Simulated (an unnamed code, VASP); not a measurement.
# Al36B36O107 (V_O hop (2.7 A)): VASP beside the unnamed code, part 2 of 2

Aim: how closely do two programs agree when they are given the same cell, functional and k mesh? Of the first pair: The structure shown is the start of the unnamed-code relaxation below; VASP solves that cell, so the two are compared at the walk's first step.

VASP 6.6.1 and the unnamed code.

So far. Step 3 (VASP: single point, PBEsol, start cell, pair 1): The run ends at a pressure of -1.46 GPa, with forces up to 4.1 eV/Å.

## Step 6: VASP: single point, PBEsol, relaxed atoms in a fixed cell, pair 2

Level of this step: PBEsol; plane waves and PAW (Al, B, O) (VASP).

The same cell, functional and mesh now go to VASP, with its own data sets.

Input file INCAR:

```
SYSTEM = Al36B36O107
PREC = Accurate
ENCUT = 520
EDIFF = 1E-06
NELM = 120
ISMEAR = 0
SIGMA = 0.01
LREAL = Auto
ALGO = Normal
GGA = PS
NELECT = 856
NBANDS = 553
LORBIT = 11
LWAVE = .FALSE.
LCHARG = .FALSE.
ISIF = 2
ISYM = 0
LASPH = .TRUE.
GGA_COMPAT = .FALSE.
EFERMI = MIDGAP
```

Input file POSCAR:

```
Al36B36O107
1.0
   -6.7129563000     11.6271813800      0.0000000000
  -13.4259126000      0.0000000000      0.0000000000
   -4.4753042000      2.5838180800      9.1582651200
Al B O
36 36 107
Direct
    0.0012932468      0.9997897633      0.9980637649
    0.1709710807      0.1651760711      0.2461853497
[... 4 atom lines left out ...]
    0.0000838628      0.3333444326      0.4981339302
[... 8 atom lines left out ...]
    0.5054076408      0.1619004346      0.7470390344
    0.3392590696      0.3329343393      0.0068252592
    0.5001758580      0.4988013260      0.2548069102
[... 1 atom line left out ...]
    0.4955331731      0.5112629432      0.7705911160
[... 2 atom lines left out ...]
    0.3333277891      0.6633182533      0.5028789085
[... 4 atom lines left out ...]
    0.8343148908      0.1662431196      0.7486779913
    0.6682958966      0.3330163467      0.0014063034
    0.8352468924      0.5003033559      0.2482894251
    0.6862912994      0.3223021456      0.4797201710
[... 3 atom lines left out ...]
    0.6663364968      0.6670612871      0.5000773429
[... 13 atom lines left out ...]
    0.5856350518      0.2482449635      0.3744615643
[... 1 atom line left out ...]
    0.5848360697      0.2531810268      0.8696942725
[... 1 atom line left out ...]
    0.5839541939      0.5795677882      0.3812769048
[... 1 atom line left out ...]
    0.5842086764      0.5854073268      0.8824413933
    0.3458062359      0.3946809268      0.6944569621
[... 3 atom lines left out ...]
    0.4162042038      0.7481674075      0.6266147371
    0.9247953989      0.2479673470      0.3670412628
[... 2 atom lines left out ...]
    0.7513077753      0.0838991079      0.6224008034
[... 3 atom lines left out ...]
    0.7456584541      0.4166021362      0.6245346193
[... 24 atom lines left out ...]
    0.3056310754      0.5142100232      0.6407551234
[... 21 atom lines left out ...]
    0.4812789040      0.2579529857      0.8633862116
    0.5841795773      0.0204580385      0.8739734938
    0.6482028189      0.1889132771      0.6195688263
[... 1 atom line left out ...]
    0.4201907885      0.3087351638      0.6263424067
[... 1 atom line left out ...]
    0.4809629526      0.5741855184      0.3902100197
    0.5858955599      0.3505823579      0.3775535390
[... 4 atom lines left out ...]
    0.4784119525      0.5871193853      0.8871312700
    0.5825716727      0.3566550843      0.8724565903
    0.6400930344      0.5178696214      0.6290068232
    0.4157984724      0.6421126788      0.6318448910
    0.3541248295      0.4808107910      0.8756974497
[... 1 atom line left out ...]
    0.5836316492      0.6833602638      0.3780475976
[... 10 atom lines left out ...]
    0.8237358036      0.2458064442      0.3638653875
[... 4 atom lines left out ...]
    0.6887213909      0.1462632377      0.3726213236
    0.8135516361      0.2512427131      0.8724465218
[... 1 atom line left out ...]
    0.9801641729      0.1869836536      0.6220692770
    0.8535412732      0.0855113090      0.6210133668
    0.7442005981      0.3151263237      0.6209408868
    0.6858334649      0.1496395408      0.8720789780
    0.8132528343      0.5821273467      0.3758656529
    0.9194959484      0.3516253297      0.3709265137
[... 3 atom lines left out ...]
    0.6876671376      0.4765371257      0.3781440115
[... 3 atom lines left out ...]
    0.8484769041      0.4167254739      0.6239067181
[... 1 atom line left out ...]
    0.6852237408      0.4817756141      0.8767093827
[... 11 atom lines left out ...]
    0.6864254000      0.8144671470      0.8760812658
```

Input file KPOINTS:

```
Points of the shifted mesh
1
Reciprocal
 0.2500000000  0.2500000000  0.2500000000 1
```

Potentials, in the order of the species: Al, B and O (PBE family, release 64).

On the command line:

```console
export OMP_NUM_THREADS=3
mpirun -np 1 vasp_std
```

The log of the run:

```text
[banner, memory and clock lines left out]
running    1 mpi-ranks, on    1 nodes
[...]
Offloading initialized ...    1 GPUs detected
[...]
[... a notice as in an earlier step ...]

 LDA part: xc-table for (Slater+PW92), standard interpolation
 POSCAR, INCAR and KPOINTS ok, starting setup
[...]
entering main loop
       N       E                     dE             d eps       ncg     rms          rms(c)
DAV:   1     0.466433203645E+04    0.46643E+04   -0.46874E+05  1106   0.150E+03
DAV:   2    -0.123752566136E+04   -0.59019E+04   -0.56882E+04  1307   0.341E+02
DAV:   3    -0.158162302647E+04   -0.34410E+03   -0.34162E+03  1300   0.841E+01
DAV:   4    -0.158585053103E+04   -0.42275E+01   -0.42146E+01  1300   0.101E+01
DAV:   5    -0.158591521558E+04   -0.64685E-01   -0.64607E-01  1300   0.116E+00BRMIX: very serious problems
 the old and the new charge density differ
 old charge density:   858.00000 new  856.00000
    0.698E+01
DAV:   6    -0.147066803749E+04    0.11525E+03   -0.43672E+02  1244   0.279E+01    0.265E+01
DAV:   7    -0.146805914367E+04    0.26089E+01   -0.10973E+01  1260   0.469E+00    0.151E+01
DAV:   8    -0.146712679099E+04    0.93235E+00   -0.20822E+00  1284   0.268E+00    0.327E+00
DAV:   9    -0.146712254087E+04    0.42501E-02   -0.28122E-01  1308   0.987E-01    0.129E+00
[...]
DAV:  16    -0.146712389014E+04   -0.87842E-06   -0.25280E-05  1268   0.142E-02    0.159E-02
DAV:  17    -0.146712388847E+04    0.16676E-05   -0.15532E-05  1300   0.746E-03    0.817E-03
DAV:  18    -0.146712388802E+04    0.45097E-06   -0.34334E-06   932   0.332E-03
   1 F= -.14671239E+04 E0= -.14671239E+04  d E =0.000000E+00
```

Hardware: 1 × NVIDIA H100 80GB HBM3 (shared with other runs) with 1 MPI rank × 3 threads of AMD EPYC 7R13 (Zen 3), shared host.

OUTCAR, selected parts (step 6):

```text
  FREE ENERGIE OF THE ION-ELECTRON SYSTEM (eV)
  ---------------------------------------------------
  free  energy   TOTEN  =     -1467.1238880182 eV

  energy  without entropy=    -1467.1238880182  energy(sigma->0) =    -1467.12388802
```

The run ends at a pressure of -1.61 GPa, with forces up to 0.13 eV/Å.

## Step 7: Comparison

Both answers:

```tsv
quantity	unnamed code	VASP	difference
gap on the k mesh (eV)	4.783	4.767	+0.016
```

Forces on 8 of the 179 atoms, those with the largest forces and the largest differences (eV/Å; atoms numbered as in POSCAR):

```tsv
atom	unnamed code x, y, z	VASP x, y, z
O79	0.000, 0.000, 0.000	0.041, -0.089, 0.005
O93	-0.004, -0.004, 0.001	-0.106, -0.046, -0.052
O94	0.005, -0.010, -0.009	-0.043, 0.082, -0.005
O104	-0.002, -0.002, -0.001	-0.098, 0.004, -0.003
O105	-0.004, -0.003, -0.001	-0.054, -0.081, -0.004
O115	0.005, 0.000, -0.002	0.053, -0.087, -0.008
O119	0.007, 0.004, -0.007	0.094, 0.049, -0.043
O120	0.004, -0.003, 0.004	0.048, 0.088, 0.005
```

The forces differ by 40 meV/Å r.m.s., where the r.m.s. force is 0.002 eV/Å in the unnamed code and 0.041 eV/Å in VASP: the atoms lie near their places of rest in the unnamed code, so a percentage would say little (all taken over all components). A gap on the mesh is an upper bound, since the band edges may lie between its points. The cell carries a charge of +2 e against a uniform background, so its pressure also hangs on how the neutralising background is counted, and in a defect's cell a gap may be the spacing between its levels.

## Step 8: Summary of results

```
r.m.s. force difference (single point, PBEsol, start cell, pair 1)                    : 6.1 % of the r.m.s. force
r.m.s. force difference (single point, PBEsol, relaxed atoms in a fixed cell, pair 2) : 40 meV/Å
```

The r.m.s. force difference is 40 meV/Å (single point, PBEsol, relaxed atoms in a fixed cell, pair 2), beyond the 12 meV/Å picked in this series as the mark of a large difference. What causes the difference of the single point, PBEsol, start cell, pair 1 pair stays open here. What causes the difference of the single point, PBEsol, relaxed atoms in a fixed cell, pair 2 pair stays open here. How closely two codes agree says nothing of how well the functional describes the real material.

[Lines on the potential files, build, host, timing and source positions are cut from VASP's logs without a mark.]

[Logs are printed without paths, hosts, clocks, repeated set-up lines and the standing remarks that a program may print on its own settings, such as how far it seeks lower states.]

[Hosts, paths, dates, database ids (printed as entryN), source tags and the programs' standing remarks are cut or masked in the printed files.]

[VASP runs that did not converge can be left out without a line of their own.]
